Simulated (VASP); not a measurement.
# BaFeO3 (Pm-3m) in VASP: single point with LDA+U

Aim: the single point of BaFeO3 with LDA+U.

All numbers are computed with VASP 6.6.1; they aren't measurements. Logs are shortened: lines on timing, memory, paths and dates and some standing lists are left out, and cuts for length are marked.

## 1. The crystal as given

It takes space group Pm-3m (No. 221, cubic). Conventional cell: a = 4.020 Å, b = 4.020 Å, c = 4.020 Å, α = 90.00°, β = 90.00°, γ = 90.00°. Ba (site symmetry m-3m) is surrounded by 12 O at 2.84 Å. Fe (site symmetry m-3m) is surrounded by 6 O at 2.01 Å. Around O (site symmetry 4/mmm) lie 2 Fe at 2.01 Å.

## 2. Single point, LDA+U, collinear spin, typed start

File INCAR:

```
SYSTEM = BaFeO3
PREC     = Accurate       ! precision mode
ENCUT    = 520            ! plane-wave cutoff, eV
EDIFF    = 1E-7           ! SCF threshold, eV
ISMEAR   = -1             ! smearing method
SIGMA    = 0.1            ! smearing width, eV
LREAL    = .FALSE.        ! projectors in reciprocal space
LASPH    = .TRUE.         ! aspherical terms in the spheres
NELM     = 150            ! most SCF steps
ALGO     = Normal         ! electronic algorithm
ISIF     = 2              ! what is computed and relaxed
LWAVE    = .FALSE.        ! write WAVECAR
LCHARG   = .TRUE.         ! write CHGCAR
ISPIN    = 2              ! spin polarisation
MAGMOM   = 0 4 0 0 0      ! initial moments
LORBIT   = 11             ! projections on sites
LMAXMIX  = 4              ! l up to which the mixer works
LDAU     = .TRUE.         ! DFT+U
LDAUTYPE = 2            
LDAUL    = -1 2 -1        ! shell
LDAUU    = 0 4.5 0        ! U, eV
LDAUJ    = 0 0 0        
LDAUPRINT= 1            
GGA      = CA             ! functional
LELF     = .TRUE.         ! ELF
LVHAR    = .TRUE.       
NBANDS   = 30             ! bands
```

File KPOINTS:

```
regular mesh
0
G
  8 8 8
  0 0 0
```

File POSCAR:

```
BaFeO3
1.0
    4.0200000000      0.0000000000      0.0000000000
    0.0000000000      4.0200000000      0.0000000000
    0.0000000000      0.0000000000      4.0200000000
Ba Fe O
1 1 3
Direct
    0.0000000000      0.0000000000      0.0000000000
    0.5000000000      0.5000000000      0.5000000000
    0.5000000000      0.5000000000      0.0000000000
    0.0000000000      0.5000000000      0.5000000000
    0.5000000000      0.0000000000      0.5000000000
```

Potentials or basis: VASP PAW LDA potentials, release 64 (Ba_sv, Fe, O).

Launch:

```bash
$ cat potpaw_LDA.64/Ba_sv/POTCAR potpaw_LDA.64/Fe/POTCAR potpaw_LDA.64/O/POTCAR > POTCAR
$ mpirun -np 1 vasp_std > vasp.out
```

OUTCAR:

```text
SYSTEM = BaFeO3
   PREC = Accurate
   ENCUT = 520
   EDIFF = 1E-7
   ISMEAR = -1
   LREAL = .FALSE.
   LASPH = .TRUE.
   NELM = 150
   ISIF = 2
   ISPIN = 2
   LORBIT = 11
   GGA = CA

 ion  position               nearest neighbor table
   1  0.000  0.000  0.000-   3 2.84   4 2.84   5 2.84   4 2.84   5 2.84   3 2.84   4 2.84   4 2.84
                             3 2.84   5 2.84   5 2.84   3 2.84   2 3.48   2 3.48   2 3.48   2 3.48
   2  0.500  0.500  0.500-   3 2.01   4 2.01   5 2.01   3 2.01   5 2.01   4 2.01   1 3.48   1 3.48
                             1 3.48   1 3.48   1 3.48   1 3.48   1 3.48   1 3.48
   3  0.500  0.500  0.000-   2 2.01   2 2.01   1 2.84   1 2.84   1 2.84   1 2.84
   4  0.000  0.500  0.500-   2 2.01   2 2.01   1 2.84   1 2.84   1 2.84   1 2.84
   5  0.500  0.000  0.500-   2 2.01   2 2.01   1 2.84   1 2.84   1 2.84   1 2.84

  LATTYP: Found a simple cubic cell.
 ALAT       =     4.0200000000

  Lattice vectors:

 A1 = (   4.0200000000,   0.0000000000,   0.0000000000)
 A2 = (   0.0000000000,   4.0200000000,   0.0000000000)
 A3 = (   0.0000000000,   0.0000000000,   4.0200000000)

Analysis of symmetry for initial positions (statically):
=====================================================================
 Subroutine PRICEL returns:
 Original cell was already a primitive cell.

 Routine SETGRP: Setting up the symmetry group for a
 simple cubic supercell.

 Subroutine GETGRP returns: Found 48 space group operations
 (whereof 48 operations were pure point group operations)
 out of a pool of 48 trial point group operations.

The static configuration has the point symmetry O_h .

Analysis of symmetry for dynamics (positions and initial velocities):
=====================================================================
 Subroutine PRICEL returns:
 Original cell was already a primitive cell.

 Routine SETGRP: Setting up the symmetry group for a
 simple cubic supercell.

 Subroutine GETGRP returns: Found 48 space group operations
 (whereof 48 operations were pure point group operations)
 out of a pool of 48 trial point group operations.

The dynamic configuration has the point symmetry O_h .

Analysis of structural, dynamic, and magnetic symmetry:
=====================================================================
 Subroutine PRICEL returns:
 Original cell was already a primitive cell.

 Routine SETGRP: Setting up the symmetry group for a
 simple cubic supercell.

 Subroutine GETGRP returns: Found 48 space group operations
 (whereof 48 operations were pure point group operations)
 out of a pool of 48 trial point group operations.

The overall configuration has the point symmetry O_h .

 Subroutine INISYM returns: Found 48 space group operations
 (whereof 48 operations are pure point group operations),
 and found     1 'primitive' translations

----------------------------------------------------------------------------------------

                                     Primitive cell

  volume of cell :      64.9648

  direct lattice vectors                    reciprocal lattice vectors
     4.020000000  0.000000000  0.000000000     0.248756219  0.000000000  0.000000000
     0.000000000  4.020000000  0.000000000     0.000000000  0.248756219  0.000000000
     0.000000000  0.000000000  4.020000000     0.000000000  0.000000000  0.248756219

  length of vectors
     4.020000000  4.020000000  4.020000000     0.248756219  0.248756219  0.248756219

  position of ions in fractional coordinates (direct lattice)
     0.000000000  0.000000000  0.000000000
     0.500000000  0.500000000  0.500000000
[... 87 lines left out ...]
   IBRION =     -1    ionic relax: 0-MD 1-quasi-New 2-CG
   NFREE  =      0    steps in history (QN), initial steepest desc. (CG)
   ISIF   =      2    stress and relaxation
   ISYM   =      2    0-nonsym 1-usesym 2-fastsym
   POTIM  = 0.5000    time-step for ionic-motion
   TEBEG  =    0.0;   TEEND  =   0.0 temperature during run
   PSTRESS=    0.0 pullay stress
   NELECT =      36.0000    total number of electrons
   NUPDOWN=      -1.0000    fix difference up-down
   EMIN   =  10.00;   EMAX   =-10.00  energy-range for DOS
   EFERMI =   0.00;   METHOD = LEGACY
   ISMEAR =    -1;   SIGMA  =   0.10  broadening in eV -4-tet -1-fermi 0-gaus
   EFERMI_NEDOS =   21; number of points for ismear=-14 and -15
   IALGO  =     38    algorithm
   IMIX   =      4    mixing-type and parameters
     AMIX     =   0.40;   BMIX     =  1.00
     AMIX_MAG =   1.60;   BMIX_MAG =  1.00
  volume/ion in A,a.u.               =      12.99        87.68
  Fermi-wavevector in a.u.,A,eV,Ry     =   1.344672  2.541061 24.601267  1.808142
  Thomas-Fermi vector in A             =   2.472647
   LORBIT       =     11    0 simple, 1 ext, 2 COOP (PROOUT), +10 PAW based schemes
 LDA+U is selected, type is set to LDAUTYPE =  2
   angular momentum for each species LDAUL =    -1    2   -1
   U (eV)           for each species LDAUU =   0.0  4.5  0.0
   J (eV)           for each species LDAUJ =   0.0  0.0  0.0
   GGA     = CA    functional components
   LHFCALC =     F    Hartree Fock is set to
   AEXX    =    0.0000 exact exchange contribution
   IVDW    =     0    specifies the selected vdW correction
   LEPSILON=     F    determine dielectric tensor
   LRPA    =     F    only Hartree local field effects (RPA)
 spin polarized calculation
  energy-cutoff  :      520.00
  volume of cell :       64.96
 maximum number of plane-waves:      1775
 NGX is ok and might be reduce to    30
   NGX = 15   NGY = 15   NGZ = 15

atom =   2  type =  2  l = 2

 onsite density matrix

spin component  1

  0.9835 -0.0000 -0.0000 -0.0000 -0.0000
 -0.0000  0.9835  0.0000 -0.0000 -0.0000
 -0.0000  0.0000  0.9454 -0.0000 -0.0000
 -0.0000 -0.0000 -0.0000  0.9835 -0.0000
 -0.0000 -0.0000 -0.0000 -0.0000  0.9454

spin component  2

  0.1452  0.0000  0.0000  0.0000 -0.0000
  0.0000  0.1452 -0.0000  0.0000  0.0000
  0.0000 -0.0000  0.2865  0.0000  0.0000
  0.0000  0.0000  0.0000  0.1452 -0.0000
 -0.0000  0.0000  0.0000 -0.0000  0.2865

 occupancies and eigenvectors

  o =  0.1452  v =  0.0000  0.0000  0.0000  0.0000  0.0000  0.0005  0.0128  0.0000 -0.9999 -0.0000      0.0000  0.0000  0.0000  0.0000  0.0000  0.0000  0.0000  0.0000  0.0000  0.0000
  o =  0.1452  v =  0.0000  0.0000  0.0000  0.0000  0.0000  0.0007 -0.9999  0.0000 -0.0128  0.0000      0.0000  0.0000  0.0000  0.0000  0.0000  0.0000  0.0000  0.0000  0.0000  0.0000
  o =  0.1452  v =  0.0000  0.0000  0.0000  0.0000  0.0000  1.0000  0.0007 -0.0000  0.0005  0.0000      0.0000  0.0000  0.0000  0.0000  0.0000  0.0000  0.0000  0.0000  0.0000  0.0000
  o =  0.2865  v =  0.0000  0.0000  0.0000  0.0000  0.0000  0.0000 -0.0000  0.0915  0.0000 -0.9958      0.0000  0.0000  0.0000  0.0000  0.0000  0.0000  0.0000  0.0000  0.0000  0.0000
  o =  0.2865  v =  0.0000  0.0000  0.0000  0.0000  0.0000 -0.0000 -0.0000 -0.9958  0.0000 -0.0915      0.0000  0.0000  0.0000  0.0000  0.0000  0.0000  0.0000  0.0000  0.0000  0.0000
  o =  0.9454  v =  0.0000  0.0000 -0.1391  0.0000 -0.9903  0.0000  0.0000  0.0000  0.0000  0.0000      0.0000  0.0000  0.0000  0.0000  0.0000  0.0000  0.0000  0.0000  0.0000  0.0000
  o =  0.9454  v =  0.0000  0.0000 -0.9903  0.0000  0.1391  0.0000  0.0000  0.0000  0.0000  0.0000      0.0000  0.0000  0.0000  0.0000  0.0000  0.0000  0.0000  0.0000  0.0000  0.0000
  o =  0.9835  v =  1.0000  0.0000  0.0000  0.0000  0.0000  0.0000  0.0000  0.0000  0.0000  0.0000      0.0000  0.0000  0.0000  0.0000  0.0000  0.0000  0.0000  0.0000  0.0000  0.0000
  o =  0.9835  v =  0.0000 -0.9907 -0.0000 -0.1363 -0.0000  0.0000  0.0000  0.0000  0.0000  0.0000      0.0000  0.0000  0.0000  0.0000  0.0000  0.0000  0.0000  0.0000  0.0000  0.0000
  o =  0.9835  v =  0.0000 -0.1363  0.0000  0.9907  0.0000  0.0000  0.0000  0.0000  0.0000  0.0000      0.0000  0.0000  0.0000  0.0000  0.0000  0.0000  0.0000  0.0000  0.0000  0.0000

 number of electron      35.9999989 magnetization       4.3105149

 Free energy of the ion-electron system (eV)
  ---------------------------------------------------
  ext. energy  EPLUGINS =         0.00000000
  ---------------------------------------------------
  free energy    TOTEN  =       -35.39892620 eV

  energy without entropy =      -35.32813372  energy(sigma->0) =      -35.36352996

 E-fermi :   2.2234     XC(G=0): -11.5522

 val. band max:        2.1931969654   @ k =   0.5000   0.3750   0.2500
 cond. band min:       2.2435818973   @ k =   0.5000   0.3750   0.3750
 fundamental gap:      0.0503849319
 Fermi energy:         2.2233628042

 spin component 1

 k-point     1 :       0.0000    0.0000    0.0000
  band No.  band energies     occupation
      1     -22.3054      1.00000
      2     -14.7877      1.00000
      3     -13.8939      1.00000
      4     -13.8939      1.00000
      5      -7.5456      1.00000
      6      -7.5456      1.00000
[... 1577 lines left out ...]
     29      15.7034      0.00000
     30      15.7740      0.00000

 [... further k-points ...]
[... 5 lines left out ...]
  --------------------------------------------------------------------------------------
  -------------------------------------------------------------------------------------
  Total       -4.5320507     -4.5320507     -4.5320507      0.0000000      0.0000000      0.0000000
  in kB     -111.7704963   -111.7704963   -111.7704963      0.0000000      0.0000000      0.0000000
  external PRESSURE =    -111.7704963 kB  Pullay stress =       0.0000000 kB

 VOLUME and BASIS-vectors are now :
 -----------------------------------------------------------------------------
  energy-cutoff  :      520.00
  volume of cell :       64.96
      direct lattice vectors                 reciprocal lattice vectors
     4.020000000  0.000000000  0.000000000     0.248756219  0.000000000  0.000000000
     0.000000000  4.020000000  0.000000000     0.000000000  0.248756219  0.000000000
     0.000000000  0.000000000  4.020000000     0.000000000  0.000000000  0.248756219

 POSITION                                       TOTAL-FORCE (eV/Angst)
 -----------------------------------------------------------------------------------
      0.00000      0.00000      0.00000         0.000000      0.000000      0.000000
      2.01000      2.01000      2.01000         0.000000      0.000000      0.000000
      2.01000      2.01000      0.00000         0.000000      0.000000      0.000000
      0.00000      2.01000      2.01000         0.000000      0.000000      0.000000
      2.01000      0.00000      2.01000         0.000000      0.000000      0.000000
 -----------------------------------------------------------------------------------
    total drift:                                0.000000      0.000000     -0.000000

  FREE ENERGIE OF THE ION-ELECTRON SYSTEM (eV)
  ---------------------------------------------------
  free  energy   TOTEN  =       -35.3989262021 eV

  energy  without entropy=      -35.3281337171  energy(sigma->0) =      -35.36352996

 total charge

# of ion       s       p       d       tot
------------------------------------------
    1        2.004   5.631   0.318   7.952
    2        0.389   0.567   5.825   6.781
    3        1.556   3.364   0.000   4.920
    4        1.556   3.364   0.000   4.920
    5        1.556   3.364   0.000   4.920
--------------------------------------------------
tot          7.060  16.289   6.143  29.492

 magnetization (x)

# of ion       s       p       d       tot
------------------------------------------
    1        0.001   0.003   0.005   0.009
    2        0.026   0.029   3.829   3.885
    3        0.010   0.096   0.000   0.106
    4        0.010   0.096   0.000   0.106
    5        0.010   0.096   0.000   0.106
--------------------------------------------------
tot          0.057   0.319   3.834   4.210
```

It used 77 s of CPU time on 1 thread of Intel(R) Xeon(R) 6975P-C (Granite Rapids) (shared host), which was overloaded at the time.

Results:

```
Free energy                                           : -35.3989 eV
Pressure                                              : -11.2 GPa
Band gap on the k mesh                                : none (metal or under the smearing width)
Net moment                                            : 4.31 μB per cell
Site moments                                          : Ba +0.01; Fe +3.88; O +0.11 μB
Valence electrons inside the program's atomic spheres : Ba 7.95; Fe 6.78; O 4.92
```

Levels at points of the mesh, in eV from the Fermi level:
Spin up:
```
           k point  band 17  band 18  band 19  band 20  band 21  band 22  band 23  band 24
(0.00, 0.00, 0.00)    -1.18    -1.18    -0.33    -0.33    -0.33     5.06     5.06     6.27
(0.50, 0.00, 0.00)    -1.04    -1.04    -1.03    -0.78    -0.78     7.00     7.54     8.34
(0.50, 0.50, 0.00)    -1.47    -1.02    -1.02    -0.23     1.18     7.77     8.10     9.63
(0.50, 0.50, 0.50)    -0.15    -0.15    -0.15     1.19     1.19     6.56     6.56     6.56
```
Spin down:
```
           k point  band 13  band 14  band 15  band 16  band 17  band 18  band 19  band 20
(0.00, 0.00, 0.00)    -0.92    -0.12    -0.12    -0.12     0.94     0.94     0.94     1.38
(0.50, 0.00, 0.00)    -1.59    -1.59    -0.83    -0.83     1.01     1.39     2.15     2.15
(0.50, 0.50, 0.00)    -2.40    -0.76    -0.76     0.04     1.96     2.11     2.11     2.31
(0.50, 0.50, 0.50)    -2.12     0.12     0.12     0.12     2.54     2.54     2.54     4.52
```

Eigenvalues of the final occupation matrices:
| site | spin | trace | eigenvalues |
| --- | --- | --- | --- |
| site 2 d | 1 | 4.84 | 0.95 0.95 0.98 0.98 0.98 |
| site 2 d | 2 | 1.01 | 0.15 0.15 0.15 0.29 0.29 |

Caveat: a cell with one magnetic atom can't hold antiferromagnetic order, which such compounds often take. Spin-orbit coupling is left out, which matters for the levels of Ba.
